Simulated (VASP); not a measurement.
# K2TiHF7 (P2_1/m) in VASP: relaxation of cell and atoms with PBEsol

Aim: the relaxation of cell and atoms of K2TiHF7 with PBEsol.

Everything below comes from runs of VASP 6.6.1. Logs are shortened: lines on timing, memory, paths and dates and some standing lists are left out, and cuts for length are marked.

### 1 The cell of the first run

It takes space group P2_1/m (No. 11, monoclinic). Conventional cell: a = 6.189 Å, b = 6.173 Å, c = 9.186 Å, α = 90.00°, β = 99.97°, γ = 90.00°. Within 3.7 Å of K (site symmetry m) lie 12 F at 2.82 to 3.33 Å and 4 Ti at 3.59 to 3.67 Å. Within 3.6 Å of K (site symmetry m) lie 9 F at 2.64 to 3.38 Å and 3 H at 3.47 to 3.56 Å. Within 2.5 Å of Ti (site symmetry m) lie 6 F at 1.87 to 1.92 Å. Within 1.3 Å of H (site symmetry m) lie 1 F at 0.98 Å. F (site symmetry m) has 1 H at 0.98 Å within 1.3 Å. F (site symmetry m) has 1 H at 1.53 Å and 1 Ti at 1.92 Å within 2.0 Å. F (site symmetry 1) has 1 Ti at 1.87 Å within 2.5 Å. F (site symmetry m) has 1 Ti at 1.90 Å within 2.5 Å.

### 2 Relaxation of cell and atoms, PBEsol

The input, INCAR:

```
PREC     = Accurate       # precision mode
ENCUT    = 600            # plane-wave cutoff, eV
EDIFF    = 1E-6           # SCF threshold, eV
ISMEAR   = -1             # smearing method
SIGMA    = 0.01           # smearing width, eV
LREAL    = Auto         
LASPH    = True           # aspherical terms in the spheres
NELM     = 60             # most SCF steps
ALGO     = Normal         # electronic algorithm
ISIF     = 3              # what is computed and relaxed
LWAVE    = False          # write WAVECAR
LCHARG   = False          # write CHGCAR
GGA      = PS             # functional
IBRION   = 2              # ionic algorithm
NSW      = 80             # ionic steps
EDIFFG   = -0.01          # ionic threshold
KPAR     = 4
```

The input, KPOINTS:

```
Automatic mesh
0
Gamma
  5 5 3
```

The input, POSCAR:

```
K2TiHF7
1.0
    6.1891350000      0.0000000000      0.0000000000
    0.0000000000      6.1726020000      0.0000000000
   -1.5896970000      0.0000000000      9.0472390000
K Ti H F
4 2 2 14
Direct
    0.2434620000      0.2500000000      0.9959290000
    0.7565380000      0.7500000000      0.0040710000
    0.1813370000      0.7500000000      0.6734370000
    0.8186630000      0.2500000000      0.3265630000
    0.3027310000      0.7500000000      0.2144300000
    0.6972690000      0.2500000000      0.7855700000
    0.3442390000      0.2500000000      0.5332330000
    0.6557610000      0.7500000000      0.4667670000
    0.1839780000      0.2500000000      0.5231640000
    0.8160220000      0.7500000000      0.4768360000
    0.4061590000      0.7500000000      0.4243090000
    0.5938410000      0.2500000000      0.5756910000
    0.0913310000      0.5347100000      0.2214330000
    0.9086690000      0.0347100000      0.7785670000
    0.9086690000      0.4652900000      0.7785670000
    0.0913310000      0.9652900000      0.2214330000
    0.2183110000      0.7500000000      0.0056670000
    0.7816890000      0.2500000000      0.9943330000
    0.5126240000      0.9665310000      0.1916530000
    0.4873760000      0.4665310000      0.8083470000
    0.4873760000      0.0334690000      0.8083470000
    0.5126240000      0.5334690000      0.1916530000
```

Potentials or basis: VASP PAW PBE potentials, release 64 (K_sv, Ti_sv, H, F).

On the command line:

```bash
cat potpaw_PBE.64/K_sv/POTCAR potpaw_PBE.64/Ti_sv/POTCAR potpaw_PBE.64/H/POTCAR potpaw_PBE.64/F/POTCAR > POTCAR
mpirun -np 4 vasp_std > vasp.out
```

OUTCAR:

```text
PREC = Accurate
   ENCUT = 600
   EDIFF = 1E-6
   ISMEAR = -1
   LREAL = Auto
   LASPH = True
   NELM = 60
   ISIF = 3
   GGA = PS
   IBRION = 2
   NSW = 80
   EDIFFG = -0.01

 ion  position               nearest neighbor table
   1  0.243  0.250  0.996-  20 2.82  21 2.82  19 2.83  22 2.83  18 2.86
   2  0.757  0.750  0.004-  19 2.82  22 2.82  21 2.83  20 2.83  17 2.86
   3  0.181  0.750  0.673-  10 2.64  20 2.72  21 2.72  14 2.73  15 2.73
   4  0.819  0.250  0.327-   9 2.64  19 2.72  22 2.72  13 2.73  16 2.73
   5  0.303  0.750  0.214-  13 1.87  16 1.87  17 1.90  19 1.90  22 1.90  11 1.92
   6  0.697  0.250  0.786-  14 1.87  15 1.87  18 1.90  20 1.90  21 1.90  12 1.92
   7  0.344  0.250  0.533-   9 0.98
   8  0.656  0.750  0.467-  10 0.98
   9  0.184  0.250  0.523-   7 0.98   4 2.64
  10  0.816  0.750  0.477-   8 0.98   3 2.64
  11  0.406  0.750  0.424-   5 1.92
  12  0.594  0.250  0.576-   6 1.92
  13  0.091  0.535  0.221-   5 1.87   4 2.73
  14  0.909  0.035  0.779-   6 1.87   3 2.73
  15  0.909  0.465  0.779-   6 1.87   3 2.73
  16  0.091  0.965  0.221-   5 1.87   4 2.73
  17  0.218  0.750  0.006-   5 1.90   2 2.86
  18  0.782  0.250  0.994-   6 1.90   1 2.86
  19  0.513  0.967  0.192-   5 1.90   4 2.72   2 2.82   1 2.83
  20  0.487  0.467  0.808-   6 1.90   3 2.72   1 2.82   2 2.83
  21  0.487  0.033  0.808-   6 1.90   3 2.72   1 2.82   2 2.83
  22  0.513  0.533  0.192-   5 1.90   4 2.72   2 2.82   1 2.83

  LATTYP: Found a simple monoclinic cell.
 ALAT       =     6.1891350000
 B/A-ratio  =     0.9973287059
 C/A-ratio  =     1.4841881359
 COS(beta)  =    -0.1730594994

  Lattice vectors:

 A1 = (   6.1891350000,   0.0000000000,   0.0000000000)
 A2 = (   0.0000000000,   6.1726020000,   0.0000000000)
 A3 = (  -1.5896970000,   0.0000000000,   9.0472390000)

Analysis of symmetry for initial positions (statically):
=====================================================================
 Subroutine PRICEL returns:
 Original cell was already a primitive cell.

 Routine SETGRP: Setting up the symmetry group for a
 simple monoclinic supercell.

 Subroutine GETGRP returns: Found  4 space group operations
 (whereof  2 operations were pure point group operations)
 out of a pool of  4 trial point group operations.

The static configuration has the point symmetry S_2 .
 The point group associated with its full space group is C_2h.

Analysis of symmetry for dynamics (positions and initial velocities):
=====================================================================
 Subroutine PRICEL returns:
 Original cell was already a primitive cell.

 Routine SETGRP: Setting up the symmetry group for a
 simple monoclinic supercell.

 Subroutine GETGRP returns: Found  4 space group operations
 (whereof  2 operations were pure point group operations)
 out of a pool of  4 trial point group operations.

The dynamic configuration has the point symmetry S_2 .
 The point group associated with its full space group is C_2h.

 Subroutine INISYM returns: Found  4 space group operations
 (whereof  2 operations are pure point group operations),
 and found     1 'primitive' translations

----------------------------------------------------------------------------------------

                                     Primitive cell

  volume of cell :     345.6323

  direct lattice vectors                    reciprocal lattice vectors
     6.189135000  0.000000000  0.000000000     0.161573467  0.000000000  0.028390192
     0.000000000  6.172602000  0.000000000     0.000000000  0.162006233  0.000000000
    -1.589697000  0.000000000  9.047239000     0.000000000  0.000000000  0.110530959

  length of vectors
     6.189135000  6.172602000  9.185840739     0.164048738  0.162006233  0.110530959

  position of ions in fractional coordinates (direct lattice)
     0.243462000  0.250000000  0.995929000
     0.756538000  0.750000000  0.004071000
     0.181337000  0.750000000  0.673437000
     0.818663000  0.250000000  0.326563000
     0.302731000  0.750000000  0.214430000
     0.697269000  0.250000000  0.785570000
[... 14 lines left out ...]
     0.487376000  0.033469000  0.808347000
     0.512624000  0.533469000  0.191653000

  ion indices of the primitive-cell ions
   primitive index   ion index
                 1           1
                 2           2
[... 40 lines left out ...]
     0.000000000  0.000000000  0.000000000

 Subroutine IBZKPT returns following result:
 ===========================================

 Found     24 irreducible k-points:

 Following reciprocal coordinates:
            Coordinates               Weight
  0.000000  0.000000  0.000000      1.000000
  0.200000  0.000000  0.000000      2.000000
  0.400000  0.000000  0.000000      2.000000
  0.000000  0.200000  0.000000      2.000000
  0.200000  0.200000  0.000000      4.000000
  0.400000  0.200000  0.000000      4.000000
[... 16 lines left out ...]
 -0.400000  0.400000  0.333333      4.000000
 -0.200000  0.400000  0.333333      4.000000
   k-points           NKPTS =     24   k-points in BZ     NKDIM =     24   number of bands    NBANDS=     96
   number of dos      NEDOS =    301   number of ions     NIONS =     22
   total plane-waves  NPLWV = 200000
   dimension x,y,z NGX =    50 NGY =   50 NGZ =   80
   dimension x,y,z NGXF=   100 NGYF=  100 NGZF=  160
   ions per type =               4   2   2  14
   NGX,Y,Z   is equivalent  to a cutoff of  13.43, 13.47, 14.48 a.u.
   NGXF,Y,Z  is equivalent  to a cutoff of  26.86, 26.93, 28.96 a.u.
 SYSTEM =  unknown system
   PREC   = accura    normal or accurate (medium, high low for compatibility)
   ISTART =      0    job   : 0-new  1-cont  2-samecut
   ICHARG =      2    charge: 1-file 2-atom 10-const
   ISPIN  =      1    spin polarized calculation?
   LNONCOLLINEAR =      F non collinear calculations
   LSORBIT =      F    spin-orbit coupling
   LASPH  =      T    aspherical Exc in radial PAW
   ENCUT  =  600.0 eV  44.10 Ry    6.64 a.u.  12.36 12.33 18.35*2*pi/ulx,y,z
   NELM   =     60;   NELMIN=  2; NELMDL= -5     # of ELM steps
   EDIFF  = 0.1E-05   stopping-criterion for ELM
   LREAL  =      T    real-space projection
   EDIFFG = -.1E-01   stopping-criterion for IOM
   NSW    =     80    number of steps for IOM
   IBRION =      2    ionic relax: 0-MD 1-quasi-New 2-CG
   NFREE  =      1    steps in history (QN), initial steepest desc. (CG)
   ISIF   =      3    stress and relaxation
   ISYM   =      2    0-nonsym 1-usesym 2-fastsym
   POTIM  = 0.5000    time-step for ionic-motion
   TEBEG  =    0.0;   TEEND  =   0.0 temperature during run
   PSTRESS=    0.0 pullay stress
   NELECT =     160.0000    total number of electrons
   NUPDOWN=      -1.0000    fix difference up-down
   EMIN   =  10.00;   EMAX   =-10.00  energy-range for DOS
   EFERMI =   0.00;   METHOD = LEGACY
   ISMEAR =    -1;   SIGMA  =   0.01  broadening in eV -4-tet -1-fermi 0-gaus
   EFERMI_NEDOS =   21; number of points for ismear=-14 and -15
   IALGO  =     38    algorithm
   IMIX   =      4    mixing-type and parameters
     AMIX     =   0.40;   BMIX     =  1.00
     AMIX_MAG =   1.60;   BMIX_MAG =  1.00
  volume/ion in A,a.u.               =      15.71       106.02
  Fermi-wavevector in a.u.,A,eV,Ry     =   1.266417  2.393181 21.821187  1.603812
  Thomas-Fermi vector in A             =   2.399619
   LORBIT       =      0    0 simple, 1 ext, 2 COOP (PROOUT), +10 PAW based schemes
   GGA     = PS    functional components
   LHFCALC =     F    Hartree Fock is set to
   AEXX    =    0.0000 exact exchange contribution
   IVDW    =     0    specifies the selected vdW correction
   LEPSILON=     F    determine dielectric tensor
   LRPA    =     F    only Hartree local field effects (RPA)
 conjugate gradient relaxation of ions
 non-spin polarized calculation
  energy-cutoff  :      600.00
  volume of cell :      345.63
 maximum number of plane-waves:     11575
 NGX is ok and might be reduce to    50
   NGX = 25   NGY = 25   NGZ = 37

--------------------------------------- Ionic step        1  -------------------------------------------

 number of electron     160.0000018 magnetization

 Free energy of the ion-electron system (eV)
  ---------------------------------------------------
  ext. energy  EPLUGINS =         0.00000000
  ---------------------------------------------------
  free energy    TOTEN  =      -120.64556992 eV

  energy without entropy =     -120.64556992  energy(sigma->0) =     -120.64556992

------------------------ aborting loop because EDIFF is reached ----------------------------------------

  FORCE on cell =-STRESS in cart. coord.  units (eV):
  Direction    XX          YY          ZZ          XY          YZ          ZX
  --------------------------------------------------------------------------------------
  -------------------------------------------------------------------------------------
  Total       -5.3599645     -4.9482348     -4.5946064      0.0000000      0.0000000     -0.2816489
  in kB      -24.8460986    -22.9375266    -21.2982833      0.0000000      0.0000000     -1.3055827
  external PRESSURE =     -23.0273028 kB  Pullay stress =       0.0000000 kB
[... 149 lines left out ...]
  FREE ENERGIE OF THE ION-ELECTRON SYSTEM (eV)
  ---------------------------------------------------
  free  energy   TOTEN  =      -120.7137949137 eV

  energy  without entropy=     -120.7137949137  energy(sigma->0) =     -120.71379491

[... ionic steps 4 to 57 ...]

--------------------------------------- Ionic step       58  -------------------------------------------

 number of electron     160.0000013 magnetization

------------------------ aborting loop because EDIFF is reached ----------------------------------------
[... 107 lines left out ...]
--------------------------------------- Ionic step       60  -------------------------------------------

 number of electron     160.0000013 magnetization

 Free energy of the ion-electron system (eV)
  ---------------------------------------------------
  ext. energy  EPLUGINS =         0.00000000
  ---------------------------------------------------
  free energy    TOTEN  =      -120.80986181 eV

  energy without entropy =     -120.80986181  energy(sigma->0) =     -120.80986181

 E-fermi :  -2.9666     XC(G=0):  -8.8132

 val. band max:       -3.1949444805   @ k =   0.0000   0.0000   0.3333
 cond. band min:       1.7647208839   @ k =   0.2000   0.0000   0.3333
 fundamental gap:      4.9596653644
 Fermi energy:        -2.9666010030

 k-point     1 :       0.0000    0.0000    0.0000
  band No.  band energies     occupation
      1     -58.1577      2.00000
      2     -58.1576      2.00000
      3     -34.6213      2.00000
      4     -34.6211      2.00000
      5     -34.6133      2.00000
      6     -34.6132      2.00000
[... 2269 lines left out ...]
     91       5.9828      0.00000
     92       6.8445      0.00000
 [bands above 92 left out]

------------------------ aborting loop because EDIFF is reached ----------------------------------------

  FORCE on cell =-STRESS in cart. coord.  units (eV):
  Direction    XX          YY          ZZ          XY          YZ          ZX
  --------------------------------------------------------------------------------------
  -------------------------------------------------------------------------------------
  Total       -0.0089201     -0.0333470     -0.0182207      0.0000000      0.0000000      0.0094886
  in kB       -0.0443498     -0.1657985     -0.0905919      0.0000000      0.0000000      0.0471767
  external PRESSURE =      -0.1002467 kB  Pullay stress =       0.0000000 kB
[... 37 lines left out ...]
  FREE ENERGIE OF THE ION-ELECTRON SYSTEM (eV)
  ---------------------------------------------------
  free  energy   TOTEN  =      -120.8098618095 eV

  energy  without entropy=     -120.8098618095  energy(sigma->0) =     -120.80986181

 reached required accuracy - stopping structural energy minimisation
```

It took 2 h on 4 MPI ranks of AMD EPYC 9R45 (Zen 5), shared host; peak memory 0.93 GiB.

What came out:

```yaml
Free_energy: -120.8099 eV
Relaxed_volume: 14.65 Å³/atom
Relaxed_cell: a = 6.159 Å, b = 5.899 Å, c = 8.999 Å, α = 90.00°, β = 99.71°, γ = 90.00°
Space_group_after_relaxing_to_0.1_Å: P2_1/m (No. 11)
Energy_gained_by_relaxing: 7.5 meV/atom
Ionic_steps: 60
Pressure_after_relaxing: 0.0 GPa
Largest_force_after_relaxing: 0.010 eV/Å
Band_gap_on_the_k_mesh: 4.96 eV
```

Forces on the atoms (eV/Å):
```
K   -0.003  0.000  0.001
K    0.003  0.000 -0.001
K   -0.003  0.000 -0.003
K    0.003  0.000  0.003
Ti  -0.003  0.000  0.001
Ti   0.003  0.000 -0.001
H    0.005  0.000  0.002
H   -0.005  0.000 -0.002
F   -0.009  0.000  0.003
F    0.009  0.000 -0.003
F    0.003  0.000 -0.001
F   -0.003  0.000  0.001
F   -0.001  0.002  0.002
F    0.001  0.002 -0.002
F    0.001 -0.002 -0.002
F   -0.001 -0.002  0.002
F   -0.002  0.000  0.004
F    0.002  0.000 -0.004
F    0.002 -0.004 -0.001
F   -0.002 -0.004  0.001
F   -0.002  0.004  0.001
F    0.002  0.004 -0.001
```

The path:
| step | energy change (eV) | largest force (eV/Å) | pressure (GPa) | volume (Å³) |
| --- | --- | --- | --- | --- |
| 1 | 0.0000 | 0.3190 | -2.30 | 345.63 |
| 3 | -0.0682 | 0.4396 | -0.37 | 338.79 |
| 5 | -0.0846 | 0.4776 | -0.35 | 335.88 |
| 7 | -0.1268 | 0.2727 | 0.03 | 326.51 |
| 9 | -0.1316 | 0.1063 | 0.01 | 325.91 |
| 11 | -0.1362 | 0.3101 | -0.21 | 325.42 |
| 13 | -0.1411 | 0.2248 | -0.15 | 324.82 |
| 15 | -0.1454 | 0.1063 | -0.02 | 323.53 |
| 17 | -0.1489 | 0.0760 | 0.07 | 322.85 |
| 19 | -0.1501 | 0.1677 | 0.18 | 322.14 |
| 21 | -0.1541 | 0.0845 | 0.12 | 321.86 |
| 23 | -0.1570 | 0.0542 | 0.01 | 321.45 |
| 25 | -0.1584 | 0.0462 | 0.05 | 321.38 |
| 27 | -0.1593 | 0.0436 | 0.07 | 321.50 |
| 29 | -0.1611 | 0.0697 | 0.01 | 322.21 |
| 31 | -0.1615 | 0.0520 | -0.07 | 322.50 |
| 33 | -0.1620 | 0.0262 | 0.00 | 322.49 |
| 35 | -0.1626 | 0.0208 | -0.01 | 322.69 |
| 37 | -0.1629 | 0.0471 | -0.02 | 322.69 |
| 39 | -0.1629 | 0.0604 | -0.01 | 322.66 |
| 41 | -0.1632 | 0.0281 | -0.02 | 322.48 |
| 43 | -0.1633 | 0.0237 | 0.00 | 322.35 |
| 45 | -0.1635 | 0.0198 | 0.02 | 322.19 |
| 47 | -0.1636 | 0.0159 | 0.03 | 321.93 |
| 49 | -0.1638 | 0.0156 | 0.00 | 321.95 |
| 51 | -0.1640 | 0.0139 | 0.01 | 321.98 |
| 53 | -0.1641 | 0.0111 | 0.03 | 321.99 |
| 55 | -0.1641 | 0.0101 | 0.00 | 322.08 |
| 57 | -0.1642 | 0.0164 | -0.02 | 322.20 |
| 59 | -0.1642 | 0.0228 | -0.01 | 322.24 |
| 60 | -0.1643 | 0.0095 | -0.01 | 322.25 |

Final structure:
```
CELL_PARAMETERS angstrom
6.15871 0.00000 0.02210
0.00000 5.89907 0.00000
-1.54903 0.00000 8.86423
ATOMIC_POSITIONS crystal
K 0.23874 0.25000 0.99253
K 0.76126 0.75000 0.00747
K 0.17608 0.75000 0.66153
K 0.82392 0.25000 0.33847
Ti 0.30328 0.75000 0.21155
Ti 0.69672 0.25000 0.78845
H 0.35660 0.25000 0.54486
H 0.64340 0.75000 0.45514
F 0.19411 0.25000 0.53758
F 0.80589 0.75000 0.46242
F 0.40720 0.75000 0.42519
F 0.59280 0.25000 0.57481
F 0.09423 0.52692 0.22307
F 0.90577 0.02692 0.77693
F 0.90577 0.47308 0.77693
F 0.09423 0.97308 0.22307
F 0.21743 0.75000 0.00191
F 0.78257 0.25000 0.99809
F 0.51226 0.97375 0.18916
F 0.48774 0.47375 0.81084
F 0.48774 0.02625 0.81084
F 0.51226 0.52625 0.18916
```

Levels at points of the mesh, in eV from the valence-band top:
| k point | band 76 | band 77 | band 78 | band 79 | band 80 | band 81 | band 82 | band 83 | band 84 | band 85 |
| --- | --- | --- | --- | --- | --- | --- | --- | --- | --- | --- |
| (0.00, 0.00, 0.00) | -0.18 | -0.08 | -0.06 | -0.02 | 0.00 | 4.97 | 4.99 | 5.03 | 5.04 | 5.05 |

Caveat: the PAW data sets were made with another functional, which shifts forces and pressure a little. A k mesh can miss the band edges.
